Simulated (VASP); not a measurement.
# Sr3BiN (Pm-3m) in VASP: notebook

The runs below take Sr3BiN through single point, with r2SCAN.

Program: VASP 6.6.1. These are calculated values, not measurements. Logs are shortened: lines on timing, memory, paths and dates and some standing lists are left out, and cuts for length are marked.

## 1. The cell of the first run

The structure is cubic, space group Pm-3m (No. 221). The conventional cell has a = 5.128 Å, b = 5.128 Å, c = 5.128 Å, α = 90.00°, β = 90.00°, γ = 90.00°. Within 3.4 Å of Sr (site symmetry 4/mmm) lie 2 N at 2.56 Å. Within 4.8 Å of Bi (site symmetry m-3m) lie 12 Sr at 3.63 Å and 8 N at 4.44 Å. N (site symmetry m-3m) has 6 Sr at 2.56 Å within 3.4 Å.

## 2. Single point, r2SCAN

POSCAR

```
Sr3BiN
1.0
    5.1280745040      0.0000000000      0.0000000000
    0.0000000000      5.1280745040      0.0000000000
    0.0000000000      0.0000000000      5.1280745040
Sr Bi N
3 1 1
Direct
    0.5000000000      0.5000000000      0.0000000000
    0.0000000000      0.5000000000      0.5000000000
    0.5000000000      0.0000000000      0.5000000000
    0.0000000000      0.0000000000      0.0000000000
    0.5000000000      0.5000000000      0.5000000000
```

INCAR.step1

```
SYSTEM = Sr3BiN
PREC = Accurate ; ENCUT = 520
ISMEAR = 1 ; SIGMA = 0.05
LREAL = .FALSE. ; LASPH = .TRUE.
NELM = 80 ; NBANDS = 33
GGA = PE ; ALGO = Normal
EDIFF = 1E-4 ; LWAVE = .TRUE.
LCHARG = .FALSE.
```

INCAR.step2

```
SYSTEM = Sr3BiN
PREC = Accurate ; ENCUT = 520
EDIFF = 1E-6 ; ISMEAR = 1
SIGMA = 0.05 ; LREAL = .FALSE.
LASPH = .TRUE. ; NELM = 80
ALGO = Normal ; ISIF = 2
LWAVE = .FALSE. ; LCHARG = .TRUE.
METAGGA = R2SCAN ; LMIXTAU = .TRUE.
LELF = .TRUE. ; LVHAR = .TRUE.
NBANDS = 33 ; ISTART = 1
```

KPOINTS

```
regular mesh
0
G
  5 5 5
  0 0 0
```

Potentials or basis: VASP PAW PBE potentials, release 64 (Sr_sv, Bi_d, N).

On the command line:

```console
cat potpaw_PBE.64/Sr_sv/POTCAR potpaw_PBE.64/Bi_d/POTCAR potpaw_PBE.64/N/POTCAR > POTCAR
cp INCAR.step1 INCAR
mpirun -np 1 vasp_std > vasp.out
cp INCAR.step2 INCAR
mpirun -np 1 vasp_std > vasp.out
```

OUTCAR:

```text
SYSTEM = Sr3BiN
   PREC = Accurate
   ENCUT = 520
   EDIFF = 1E-6
   ISMEAR = 1
   LREAL = .FALSE.
   LASPH = .TRUE.
   NELM = 80
   ISIF = 2
   METAGGA = R2SCAN
   ISTART = 1

 ion  position               nearest neighbor table
   1  0.500  0.500  0.000-   5 2.56   5 2.56   4 3.63   2 3.63   2 3.63   3 3.63   3 3.63   3 3.63
                             4 3.63   3 3.63   2 3.63   4 3.63   2 3.63   4 3.63
   2  0.000  0.500  0.500-   5 2.56   5 2.56   4 3.63   1 3.63   1 3.63   4 3.63   3 3.63   4 3.63
                             4 3.63   1 3.63   3 3.63   3 3.63   1 3.63   3 3.63
   3  0.500  0.000  0.500-   5 2.56   5 2.56   4 3.63   1 3.63   1 3.63   4 3.63   1 3.63   2 3.63
                             2 3.63   1 3.63   2 3.63   4 3.63   4 3.63   2 3.63
   4  0.000  0.000  0.000-   1 3.63   2 3.63   3 3.63   2 3.63   3 3.63   1 3.63   2 3.63   2 3.63
                             1 3.63   3 3.63   3 3.63   1 3.63
   5  0.500  0.500  0.500-   1 2.56   2 2.56   3 2.56   1 2.56   3 2.56   2 2.56

  LATTYP: Found a simple cubic cell.
 ALAT       =     5.1280745040

  Lattice vectors:

 A1 = (   5.1280745040,   0.0000000000,   0.0000000000)
 A2 = (   0.0000000000,   5.1280745040,   0.0000000000)
 A3 = (   0.0000000000,   0.0000000000,   5.1280745040)

Analysis of symmetry for initial positions (statically):
=====================================================================
 Subroutine PRICEL returns:
 Original cell was already a primitive cell.

 Routine SETGRP: Setting up the symmetry group for a
 simple cubic supercell.

 Subroutine GETGRP returns: Found 48 space group operations
 (whereof 48 operations were pure point group operations)
 out of a pool of 48 trial point group operations.

The static configuration has the point symmetry O_h .

Analysis of symmetry for dynamics (positions and initial velocities):
=====================================================================
 Subroutine PRICEL returns:
 Original cell was already a primitive cell.

 Routine SETGRP: Setting up the symmetry group for a
 simple cubic supercell.

 Subroutine GETGRP returns: Found 48 space group operations
 (whereof 48 operations were pure point group operations)
 out of a pool of 48 trial point group operations.

The dynamic configuration has the point symmetry O_h .

 Subroutine INISYM returns: Found 48 space group operations
 (whereof 48 operations are pure point group operations),
 and found     1 'primitive' translations

----------------------------------------------------------------------------------------

                                     Primitive cell
[... 86 lines left out ...]
   IBRION =     -1    ionic relax: 0-MD 1-quasi-New 2-CG
   NFREE  =      0    steps in history (QN), initial steepest desc. (CG)
   ISIF   =      2    stress and relaxation
   ISYM   =      2    0-nonsym 1-usesym 2-fastsym
   POTIM  = 0.5000    time-step for ionic-motion
   TEBEG  =    0.0;   TEEND  =   0.0 temperature during run
   PSTRESS=    0.0 pullay stress
   NELECT =      50.0000    total number of electrons
   NUPDOWN=      -1.0000    fix difference up-down
   EMIN   =  10.00;   EMAX   =-10.00  energy-range for DOS
   EFERMI =   0.00;   METHOD = LEGACY
   ISMEAR =     1;   SIGMA  =   0.05  broadening in eV -4-tet -1-fermi 0-gaus
   EFERMI_NEDOS =   21; number of points for ismear=-14 and -15
   IALGO  =     38    algorithm
   IMIX   =      4    mixing-type and parameters
     AMIX     =   0.40;   BMIX     =  1.00
     AMIX_MAG =   1.60;   BMIX_MAG =  1.00
  volume/ion in A,a.u.               =      26.97       182.01
  Fermi-wavevector in a.u.,A,eV,Ry     =   1.176099  2.222505 18.819695  1.383209
  Thomas-Fermi vector in A             =   2.312468
   LORBIT       =      0    0 simple, 1 ext, 2 COOP (PROOUT), +10 PAW based schemes
   METAGGA = R2SCAN    functional components
   LHFCALC =     F    Hartree Fock is set to
   AEXX    =    0.0000 exact exchange contribution
   IVDW    =     0    specifies the selected vdW correction
   LEPSILON=     F    determine dielectric tensor
   LRPA    =     F    only Hartree local field effects (RPA)
 non-spin polarized calculation
 Methfessel and Paxton  Order N= 1 SIGMA  =   0.05
  energy-cutoff  :      520.00
  volume of cell :      134.85
 maximum number of plane-waves:      3695
 NGX is ok and might be reduce to    40
   NGX = 19   NGY = 19   NGZ = 19

 number of electron      49.9999995 magnetization

 Free energy of the ion-electron system (eV)
  ---------------------------------------------------
  ext. energy  EPLUGINS =         0.00000000
  ---------------------------------------------------
  free energy    TOTEN  =      -118.25107576 eV

  energy without entropy =     -118.25114534  energy(sigma->0) =     -118.25109895

 E-fermi :   4.1909     XC(G=0):  -9.9513

 val. band max:        4.1487733819   @ k =   0.0000   0.0000   0.0000
 cond. band min:       4.6142563294   @ k =   0.0000   0.0000   0.0000
 fundamental gap:      0.4654829476
 Fermi energy:         4.1908674924

 k-point     1 :       0.0000    0.0000    0.0000
  band No.  band energies     occupation
      1     -32.2699      2.00000
      2     -32.1460      2.00000
      3     -32.1460      2.00000
      4     -18.2436      2.00000
      5     -18.2436      2.00000
      6     -18.2436      2.00000
[... 349 lines left out ...]
     32       8.2433      0.00000
     33       9.4937      0.00000

------------------------ aborting loop because EDIFF is reached ----------------------------------------

  FORCE on cell =-STRESS in cart. coord.  units (eV):
  Direction    XX          YY          ZZ          XY          YZ          ZX
  --------------------------------------------------------------------------------------
  -------------------------------------------------------------------------------------
  Total        2.6923385      2.6923385      2.6923385      0.0000000      0.0000000     -0.0000000
  in kB       31.9872764     31.9872764     31.9872764      0.0000000      0.0000000     -0.0000000
  external PRESSURE =      31.9872764 kB  Pullay stress =       0.0000000 kB

 VOLUME and BASIS-vectors are now :
 -----------------------------------------------------------------------------
  energy-cutoff  :      520.00
  volume of cell :      134.85
      direct lattice vectors                 reciprocal lattice vectors
     5.128074504  0.000000000  0.000000000     0.195004967  0.000000000  0.000000000
     0.000000000  5.128074504  0.000000000     0.000000000  0.195004967  0.000000000
     0.000000000  0.000000000  5.128074504     0.000000000  0.000000000  0.195004967

 POSITION                                       TOTAL-FORCE (eV/Angst)
 -----------------------------------------------------------------------------------
      2.56404      2.56404      0.00000         0.000000      0.000000      0.000000
      0.00000      2.56404      2.56404         0.000000      0.000000      0.000000
      2.56404      0.00000      2.56404         0.000000      0.000000      0.000000
      0.00000      0.00000      0.00000         0.000000      0.000000      0.000000
      2.56404      2.56404      2.56404         0.000000      0.000000      0.000000
 -----------------------------------------------------------------------------------
    total drift:                                0.000000      0.000000     -0.000000

  FREE ENERGIE OF THE ION-ELECTRON SYSTEM (eV)
  ---------------------------------------------------
  free  energy   TOTEN  =      -118.2510757631 eV

  energy  without entropy=     -118.2511453379  energy(sigma->0) =     -118.25109895
```

OUTCAR.step1:

```text
SYSTEM = Sr3BiN
   PREC = Accurate
   ENCUT = 520
   ISMEAR = 1
   LREAL = .FALSE.
   LASPH = .TRUE.
[... 580 lines left out ...]
      2.56404      0.00000      2.56404         0.000000      0.000000      0.000000
      0.00000      0.00000      0.00000         0.000000      0.000000      0.000000
      2.56404      2.56404      2.56404         0.000000      0.000000      0.000000
 -----------------------------------------------------------------------------------
    total drift:                                0.000000      0.000000     -0.000000

  FREE ENERGIE OF THE ION-ELECTRON SYSTEM (eV)
  ---------------------------------------------------
  free  energy   TOTEN  =       -21.3702469318 eV

  energy  without entropy=      -21.3703878696  energy(sigma->0) =      -21.37029391
```

Wall time 2.8 min (1 thread of Intel Xeon Platinum 8259CL at 2.50GHz (Skylake/Cascade Lake), shared host); peak memory 0.27 GiB.

What came out:

```yaml
Free_energy: -118.2511 eV
Pressure: 3.2 GPa
Band_gap_on_the_k_mesh: 0.47 eV
```

Caveat: the cell stands under pressure; the PAW data sets were made with another functional, which shifts forces and pressure a little; spin-orbit coupling is left out, which moves the levels of the heavy elements; an odd mesh through Γ misses points on the zone boundary, where band edges can lie.

## 3. Single point, r2SCAN

This run uses another cell than the first one, of 27.54 Å³/atom.

Changes to POSCAR since step 2:

```diff
@@ -2,5 +2,5 @@
 1.0
-    5.1280745040      0.0000000000      0.0000000000
-    0.0000000000      5.1280745040      0.0000000000
-    0.0000000000      0.0000000000      5.1280745040
+    5.1641888946      0.0000000000      0.0000000000
+    0.0000000000      5.1641888946      0.0000000000
+    0.0000000000      0.0000000000      5.1641888946
 Sr Bi N
```

INCAR.step1

```
PREC = Accurate ; ENCUT = 520
ISMEAR = 1 ; SIGMA = 0.05
LREAL = False ; LASPH = True
NELM = 100 ; NBANDS = 33
GGA = PE ; ALGO = Normal
EDIFF = 1E-4 ; LWAVE = True
LCHARG = False
```

INCAR.step2

```
PREC = Accurate ; ENCUT = 520
EDIFF = 1E-6 ; ISMEAR = 1
SIGMA = 0.05 ; LREAL = False
LASPH = True ; NELM = 100
ALGO = Normal ; ISIF = 2
LWAVE = False ; LCHARG = False
METAGGA = R2SCAN ; LMIXTAU = True
NBANDS = 33 ; ISTART = 1
```

KPOINTS

```
regular mesh
0
Gamma
  5 5 5
```

Potentials or basis: VASP PAW PBE potentials, release 64 (Sr_sv, Bi_d, N).

On the command line:

```console
cat potpaw_PBE.64/Sr_sv/POTCAR potpaw_PBE.64/Bi_d/POTCAR potpaw_PBE.64/N/POTCAR > POTCAR
cp INCAR.step1 INCAR
mpirun -np 1 vasp_std > vasp.out
cp INCAR.step2 INCAR
mpirun -np 1 vasp_std > vasp.out
```

Wall time 2.8 min (1 thread of Intel Xeon Platinum 8259CL at 2.50GHz (Skylake/Cascade Lake), shared host); peak memory 0.28 GiB.

It converged, with:

```
Free energy            : -118.2981 eV
Pressure               : 2.0 GPa
Band gap on the k mesh : 0.51 eV
```

Levels at points of the mesh, in eV from the valence-band top:
| k point | band 23 | band 24 | band 25 | band 26 | band 27 | band 28 |
| --- | --- | --- | --- | --- | --- | --- |
| (0.00, 0.00, 0.00) | 0.00 | 0.00 | 0.00 | 0.51 | 0.51 | 1.13 |

Caveat: the PAW data sets were made with another functional, which shifts forces and pressure a little; spin-orbit coupling is left out, which moves the levels of the heavy elements; an odd mesh through Γ misses points on the zone boundary, where band edges can lie.

## 4. Single point, r2SCAN

This run uses another cell than the first one, of 28.12 Å³/atom.

Changes to POSCAR since step 3:

```diff
@@ -2,5 +2,5 @@
 1.0
-    5.1641888946      0.0000000000      0.0000000000
-    0.0000000000      5.1641888946      0.0000000000
-    0.0000000000      0.0000000000      5.1641888946
+    5.1998051159      0.0000000000      0.0000000000
+    0.0000000000      5.1998051159      0.0000000000
+    0.0000000000      0.0000000000      5.1998051159
 Sr Bi N
```

INCAR.step1

```
SYSTEM = Sr3BiN
PREC     = Accurate       ! precision mode
ENCUT    = 520            ! plane-wave cutoff, eV
ISMEAR   = 1              ! smearing method
SIGMA    = 0.05           ! smearing width, eV
LREAL    = .False.        ! projectors in reciprocal space
LASPH    = .True.         ! aspherical terms in the spheres
NELM     = 60             ! most SCF steps
NBANDS   = 33             ! bands
GGA      = PE             ! functional
ALGO     = Normal         ! electronic algorithm
EDIFF    = 1E-4           ! SCF threshold, eV
LWAVE    = .True.         ! write WAVECAR
LCHARG   = .False.        ! write CHGCAR
```

INCAR.step2

```
SYSTEM = Sr3BiN
PREC     = Accurate       ! precision mode
ENCUT    = 520            ! plane-wave cutoff, eV
EDIFF    = 1E-7           ! SCF threshold, eV
ISMEAR   = 1              ! smearing method
SIGMA    = 0.05           ! smearing width, eV
LREAL    = .False.        ! projectors in reciprocal space
LASPH    = .True.         ! aspherical terms in the spheres
NELM     = 60             ! most SCF steps
ALGO     = Normal         ! electronic algorithm
ISIF     = 2              ! what is computed and relaxed
LWAVE    = .False.        ! write WAVECAR
LCHARG   = .False.        ! write CHGCAR
METAGGA  = R2SCAN         ! meta-GGA
LMIXTAU  = .True.       
NBANDS   = 33             ! bands
ISTART   = 1
```

KPOINTS

```
Automatic mesh
0
Gamma
  5 5 5
  0 0 0
```

Potentials or basis: VASP PAW PBE potentials, release 64 (Sr_sv, Bi_d, N).

On the command line:

```console
cat potpaw_PBE.64/Sr_sv/POTCAR potpaw_PBE.64/Bi_d/POTCAR potpaw_PBE.64/N/POTCAR > POTCAR
cp INCAR.step1 INCAR
mpirun -np 1 vasp_std > vasp.out
cp INCAR.step2 INCAR
mpirun -np 1 vasp_std > vasp.out
```

OUTCAR:

```text
SYSTEM = Sr3BiN
   PREC = Accurate
   ENCUT = 520
   EDIFF = 1E-7
   ISMEAR = 1
   LREAL = .False.
   LASPH = .True.
   NELM = 60
   ISIF = 2
   METAGGA = R2SCAN
   ISTART = 1

 ion  position               nearest neighbor table
   1  0.500  0.500  0.000-   5 2.60   5 2.60   4 3.68   2 3.68   2 3.68   3 3.68   3 3.68   3 3.68
                             4 3.68   3 3.68   2 3.68   4 3.68   2 3.68   4 3.68
   2  0.000  0.500  0.500-   5 2.60   5 2.60   4 3.68   1 3.68   1 3.68   4 3.68   3 3.68   4 3.68
                             4 3.68   1 3.68   3 3.68   3 3.68   1 3.68   3 3.68
   3  0.500  0.000  0.500-   5 2.60   5 2.60   4 3.68   1 3.68   1 3.68   4 3.68   1 3.68   2 3.68
                             2 3.68   1 3.68   2 3.68   4 3.68   4 3.68   2 3.68
   4  0.000  0.000  0.000-   1 3.68   2 3.68   3 3.68   2 3.68   3 3.68   1 3.68   2 3.68   2 3.68
                             1 3.68   3 3.68   3 3.68   1 3.68
   5  0.500  0.500  0.500-   1 2.60   2 2.60   3 2.60   1 2.60   3 2.60   2 2.60

  LATTYP: Found a simple cubic cell.
 ALAT       =     5.1998051159

  Lattice vectors:

 A1 = (   5.1998051159,   0.0000000000,   0.0000000000)
 A2 = (   0.0000000000,   5.1998051159,   0.0000000000)
[... 171 lines left out ...]
 cond. band min:       4.3979905666   @ k =   0.0000   0.0000   0.0000
 fundamental gap:      0.5436862707
 Fermi energy:         3.8963984054

 k-point     1 :       0.0000    0.0000    0.0000
  band No.  band energies     occupation
      1     -32.6282      2.00000
      2     -32.5245      2.00000
      3     -32.5245      2.00000
      4     -18.4846      2.00000
      5     -18.4846      2.00000
      6     -18.4846      2.00000
[... 349 lines left out ...]
     32       7.9207      0.00000
     33       9.1213      0.00000

------------------------ aborting loop because EDIFF is reached ----------------------------------------

  FORCE on cell =-STRESS in cart. coord.  units (eV):
  Direction    XX          YY          ZZ          XY          YZ          ZX
  --------------------------------------------------------------------------------------
  -------------------------------------------------------------------------------------
  Total        0.7585390      0.7585390      0.7585390      0.0000000      0.0000000      0.0000000
  in kB        8.6442496      8.6442496      8.6442496      0.0000000      0.0000000      0.0000000
  external PRESSURE =       8.6442496 kB  Pullay stress =       0.0000000 kB

 VOLUME and BASIS-vectors are now :
 -----------------------------------------------------------------------------
  energy-cutoff  :      520.00
  volume of cell :      140.59
      direct lattice vectors                 reciprocal lattice vectors
     5.199805116  0.000000000  0.000000000     0.192314900  0.000000000  0.000000000
     0.000000000  5.199805116  0.000000000     0.000000000  0.192314900  0.000000000
     0.000000000  0.000000000  5.199805116     0.000000000  0.000000000  0.192314900

 POSITION                                       TOTAL-FORCE (eV/Angst)
 -----------------------------------------------------------------------------------
      2.59990      2.59990      0.00000         0.000000      0.000000      0.000000
      0.00000      2.59990      2.59990         0.000000      0.000000      0.000000
      2.59990      0.00000      2.59990         0.000000      0.000000      0.000000
      0.00000      0.00000      0.00000         0.000000      0.000000      0.000000
      2.59990      2.59990      2.59990         0.000000      0.000000      0.000000
 -----------------------------------------------------------------------------------
    total drift:                               -0.000000      0.000000     -0.000000

  FREE ENERGIE OF THE ION-ELECTRON SYSTEM (eV)
  ---------------------------------------------------
  free  energy   TOTEN  =      -118.3244017445 eV

  energy  without entropy=     -118.3244713193  energy(sigma->0) =     -118.32442494
```

OUTCAR.step1:

```text
SYSTEM = Sr3BiN
   PREC = Accurate
   ENCUT = 520
   ISMEAR = 1
   LREAL = .False.
   LASPH = .True.
[... 580 lines left out ...]
      2.59990      0.00000      2.59990         0.000000      0.000000      0.000000
      0.00000      0.00000      0.00000         0.000000      0.000000      0.000000
      2.59990      2.59990      2.59990         0.000000      0.000000      0.000000
 -----------------------------------------------------------------------------------
    total drift:                                0.000000      0.000000     -0.000000

  FREE ENERGIE OF THE ION-ELECTRON SYSTEM (eV)
  ---------------------------------------------------
  free  energy   TOTEN  =       -21.4659197745 eV

  energy  without entropy=      -21.4659662357  energy(sigma->0) =      -21.46593526
```

It took 3 min on 1 thread of Intel Xeon Platinum 8259CL at 2.50GHz (Skylake/Cascade Lake), shared host; peak memory 0.28 GiB.

What came out:

| Quantity | Value |
| --- | --- |
| Free energy | -118.3244 eV |
| Pressure | 0.9 GPa |
| Band gap on the k mesh | 0.54 eV |

Levels at points of the mesh, in eV from the valence-band top:
```tsv
k point	band 23	band 24	band 25	band 26	band 27	band 28
(0.00, 0.00, 0.00)	0.00	0.00	0.00	0.54	0.54	1.04
```

Caveat: the PAW data sets were made with another functional, which shifts forces and pressure a little; spin-orbit coupling is left out, which moves the levels of the heavy elements; an odd mesh through Γ misses points on the zone boundary, where band edges can lie.

## 5. The runs side by side

| cell | gap on the mesh (eV) | pressure (GPa) |
| --- | --- | --- |
| a = 5.128 Å, 5 atoms | 0.47 | 3.2 |
| a = 5.164 Å, 5 atoms | 0.51 | 2.0 |
| a = 5.200 Å, 5 atoms | 0.54 | 0.9 |

Alike in all rows: task single point; level r2SCAN; potentials or basis VASP PAW PBE potentials, release 64 (Sr_sv, Bi_d, N); no spin polarisation; k mesh 5 × 5 × 5; cutoff (eV) 520; smearing methfessel-paxton 0.05 eV.

Caveats: the PAW data sets were made with another functional, which shifts forces and pressure a little; spin-orbit coupling is left out, which moves the levels of the heavy elements; an odd mesh through Γ misses points on the zone boundary, where band edges can lie; the cell stands under pressure (at least some runs).

Absolute energies hang on the potentials; compare differences alone.
